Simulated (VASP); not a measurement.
# TiHg (P4/mmm) in VASP: electric field gradients with r2SCAN

Aim: the electric field gradients of TiHg with r2SCAN.

Everything below comes from runs of VASP 6.6.1. Logs are shortened: lines on timing, memory, paths and dates and some standing lists are left out, and cuts for length are marked.

### 1 The structure

The structure is tetragonal, space group P4/mmm (No. 123). Conventional cell: a = 3.009 Å, b = 3.009 Å, c = 4.041 Å, α = 90.00°, β = 90.00°, γ = 90.00°. Ti (site symmetry 4/mmm) has 8 Hg at 2.93 Å and 4 Ti at 3.01 Å as nearest neighbours. Around Hg (site symmetry 4/mmm) lie 8 Ti at 2.93 Å and 4 Hg at 3.01 Å.

### 2 Electric field gradients, r2SCAN

Contents of POSCAR:

```
TiHg
1.0
    3.0090000000      0.0000000000      0.0000000000
    0.0000000000      3.0090000000      0.0000000000
    0.0000000000      0.0000000000      4.0410000000
Ti Hg
1 1
Direct
    0.5000000000      0.5000000000      0.5000000000
    0.0000000000      0.0000000000      0.0000000000
```

Contents of INCAR.step1:

```
ALGO = Normal ; EDIFF = 1E-4
ENCUT = 520 ; GGA = PE
ISMEAR = -1 ; LASPH = T
LCHARG = F ; LREAL = F
LWAVE = T ; NBANDS = 19
NELM = 100 ; PREC = Accurate
SIGMA = 0.08
```

Contents of INCAR.step2:

```
ALGO = Normal ; EDIFF = 1E-8
ENCUT = 520 ; ISIF = 2
ISMEAR = -1 ; ISTART = 1
LASPH = T ; LCHARG = F
LEFG = T ; LMIXTAU = T
LREAL = F ; LWAVE = F
METAGGA = R2SCAN ; NBANDS = 19
NELM = 100 ; PREC = Accurate
SIGMA = 0.08
```

Contents of KPOINTS:

```
k-points
0
Gamma
  14 14 10
```

Potentials or basis: VASP PAW PBE potentials, release 64 (Ti_sv, Hg).

Run with:

```console
> cat potpaw_PBE.64/Ti_sv/POTCAR potpaw_PBE.64/Hg/POTCAR > POTCAR
> cp INCAR.step1 INCAR
> mpirun -np 1 vasp_std > vasp.out
> cp INCAR.step2 INCAR
> mpirun -np 1 vasp_std > vasp.out
```

OUTCAR:

```text
EDIFF = 1E-8
   ENCUT = 520
   ISIF = 2
   ISMEAR = -1
   ISTART = 1
   LASPH = T
   LREAL = F
   METAGGA = R2SCAN
   NELM = 100
   PREC = Accurate

 ion  position               nearest neighbor table
   1  0.500  0.500  0.500-   2 2.93   2 2.93   2 2.93   2 2.93   2 2.93   2 2.93   2 2.93   2 2.93

   2  0.000  0.000  0.000-   1 2.93   1 2.93   1 2.93   1 2.93   1 2.93   1 2.93   1 2.93   1 2.93

  LATTYP: Found a simple tetragonal cell.
 ALAT       =     3.0090000000
 C/A-ratio  =     1.3429710867

  Lattice vectors:

 A1 = (   3.0090000000,   0.0000000000,   0.0000000000)
 A2 = (   0.0000000000,   3.0090000000,   0.0000000000)
 A3 = (   0.0000000000,   0.0000000000,   4.0410000000)

Analysis of symmetry for initial positions (statically):
=====================================================================
 Subroutine PRICEL returns:
 Original cell was already a primitive cell.

 Routine SETGRP: Setting up the symmetry group for a
 simple tetragonal supercell.

 Subroutine GETGRP returns: Found 16 space group operations
 (whereof 16 operations were pure point group operations)
 out of a pool of 16 trial point group operations.

The static configuration has the point symmetry D_4h.

Analysis of symmetry for dynamics (positions and initial velocities):
=====================================================================
 Subroutine PRICEL returns:
 Original cell was already a primitive cell.

 Routine SETGRP: Setting up the symmetry group for a
 simple tetragonal supercell.

 Subroutine GETGRP returns: Found 16 space group operations
 (whereof 16 operations were pure point group operations)
 out of a pool of 16 trial point group operations.

The dynamic configuration has the point symmetry D_4h.

 Subroutine INISYM returns: Found 16 space group operations
 (whereof 16 operations are pure point group operations),
 and found     1 'primitive' translations

----------------------------------------------------------------------------------------

                                     Primitive cell

  volume of cell :      36.5875

  direct lattice vectors                    reciprocal lattice vectors
[... 122 lines left out ...]
 NGX is ok and might be reduce to    24
   NGX = 11   NGY = 11   NGZ = 15

 number of electron      24.0000000 magnetization

 Free energy of the ion-electron system (eV)
  ---------------------------------------------------
  ext. energy  EPLUGINS =         0.00000000
  ---------------------------------------------------
  free energy    TOTEN  =       -62.43133550 eV

  energy without entropy =      -62.38094856  energy(sigma->0) =      -62.40614203

 E-fermi :   6.4289     XC(G=0): -12.7467

 val. band max:        6.4227239015   @ k =   0.1429   0.1429   0.0000
 cond. band min:       6.4508360887   @ k =   0.2857   0.0714   0.1000
 fundamental gap:      0.0281121872
 Fermi energy:         6.4289386735

 k-point     1 :       0.0000    0.0000    0.0000
  band No.  band energies     occupation
      1     -53.0591      2.00000
      2     -28.4475      2.00000
      3     -28.0441      2.00000
      4     -28.0441      2.00000
      5      -3.4455      2.00000
      6      -2.6116      2.00000
[... 505 lines left out ...]
      6      -1.7588      2.00000
[... 11 lines left out ...]
     18      13.8947      0.00000
     19      15.7434      0.00000

 [... further k-points ...]

------------------------ aborting loop because EDIFF is reached ----------------------------------------

  FORCE on cell =-STRESS in cart. coord.  units (eV):
  Direction    XX          YY          ZZ          XY          YZ          ZX
  --------------------------------------------------------------------------------------
  -------------------------------------------------------------------------------------
  Total        0.1567673      0.1567673      0.3984551      0.0000000      0.0000000      0.0000000
  in kB        6.8648776      6.8648776     17.4484468      0.0000000      0.0000000      0.0000000
  external PRESSURE =      10.3927340 kB  Pullay stress =       0.0000000 kB

 VOLUME and BASIS-vectors are now :
 -----------------------------------------------------------------------------
  energy-cutoff  :      520.00
  volume of cell :       36.59
      direct lattice vectors                 reciprocal lattice vectors
     3.009000000  0.000000000  0.000000000     0.332336324  0.000000000  0.000000000
     0.000000000  3.009000000  0.000000000     0.000000000  0.332336324  0.000000000
     0.000000000  0.000000000  4.041000000     0.000000000  0.000000000  0.247463499

 POSITION                                       TOTAL-FORCE (eV/Angst)
 -----------------------------------------------------------------------------------
      1.50450      1.50450      2.02050         0.000000      0.000000      0.000000
      0.00000      0.00000      0.00000         0.000000      0.000000      0.000000
 -----------------------------------------------------------------------------------
    total drift:                                0.000000      0.000000     -0.000000

  FREE ENERGIE OF THE ION-ELECTRON SYSTEM (eV)
  ---------------------------------------------------
  free  energy   TOTEN  =       -62.4313355045 eV

  energy  without entropy=      -62.3809485604  energy(sigma->0) =      -62.40614203

 Electric field gradients (V/A^2)
---------------------------------------------------------------------
 ion       V_xx      V_yy      V_zz      V_xy      V_xz      V_yz
---------------------------------------------------------------------
   1     -15.895   -15.895    31.790    -0.000     0.000     0.000
   2     114.591   114.591  -229.182    -0.000    -0.000    -0.000
---------------------------------------------------------------------

 Electric field gradients after diagonalization (V/A^2)
 (convention: |V_zz| > |V_xx| > |V_yy|)
----------------------------------------------------------------------
 ion       V_xx      V_yy      V_zz     asymmetry (V_yy - V_xx)/ V_zz
----------------------------------------------------------------------
   1     -15.895   -15.895    31.790       0.000
   2     114.591   114.591  -229.182       0.000
----------------------------------------------------------------------

           NMR quadrupolar parameters

 Cq : quadrupolar parameter    Cq=e*Q*V_zz/h
 eta: asymmetry parameters     (V_yy - V_xx)/ V_zz
 Q  : nuclear electric quadrupole moment in mb (millibarn)
----------------------------------------------------------------------
 ion       Cq(MHz)       eta       Q (mb)
----------------------------------------------------------------------
   1       0.077       0.000       1.000
   2      -0.554       0.000       1.000
----------------------------------------------------------------------
```

OUTCAR.step1:

```text
EDIFF = 1E-4
   ENCUT = 520
   GGA = PE
   ISMEAR = -1
   LASPH = T
   LREAL = F
[... 750 lines left out ...]
 -----------------------------------------------------------------------------------
      1.50450      1.50450      2.02050         0.000000      0.000000      0.000000
      0.00000      0.00000      0.00000         0.000000      0.000000      0.000000
 -----------------------------------------------------------------------------------
    total drift:                                0.000000      0.000000     -0.000000

  FREE ENERGIE OF THE ION-ELECTRON SYSTEM (eV)
  ---------------------------------------------------
  free  energy   TOTEN  =        -8.0442646355 eV

  energy  without entropy=       -7.9882281297  energy(sigma->0) =       -8.01624638
```

It took 4.3 min on 1 thread of Intel Xeon Platinum 8488C (Sapphire Rapids), shared host; peak memory 0.28 GiB.

Results:

```
Free energy            : -62.4313 eV
Pressure               : 1.0 GPa
Band gap on the k mesh : none (metal or under the smearing width)
```

Stress tensor (GPa, compression positive):
```
0.69 0.00 0.00
0.00 0.69 0.00
0.00 0.00 1.74
```

Levels at points of the mesh, in eV from the Fermi level:
```
           k point  band 9  band 10  band 11  band 12  band 13  band 14  band 15  band 16
(0.00, 0.00, 0.00)   -7.40    -6.93    -0.54    -0.25     1.19     2.08     2.08     2.81
(0.50, 0.00, 0.00)   -7.21    -3.93    -3.79    -1.08    -0.39     1.45     1.88     3.70
(0.50, 0.50, 0.00)   -6.19    -2.22     0.16     0.16     1.27     1.27     1.56     3.25
(0.00, 0.00, 0.50)   -6.91    -6.82    -4.99    -0.83     0.92     1.32     1.32     2.75
(0.50, 0.00, 0.50)   -7.27    -3.84    -1.84    -1.02    -0.29     1.93     2.10     2.12
(0.50, 0.50, 0.50)   -6.19    -2.10    -1.79    -1.79     1.28     1.82     3.26     5.95
```

Electric field gradients, principal values (V/Å²):
```csv
atom,Vxx,Vyy,Vzz
1 Ti,-15.895,-15.895,31.790
2 Hg,114.591,114.591,-229.182
```

Caveat: the PAW data sets were made with another functional, which shifts forces and pressure a little. Spin-orbit coupling is left out, which matters for the levels of Hg.
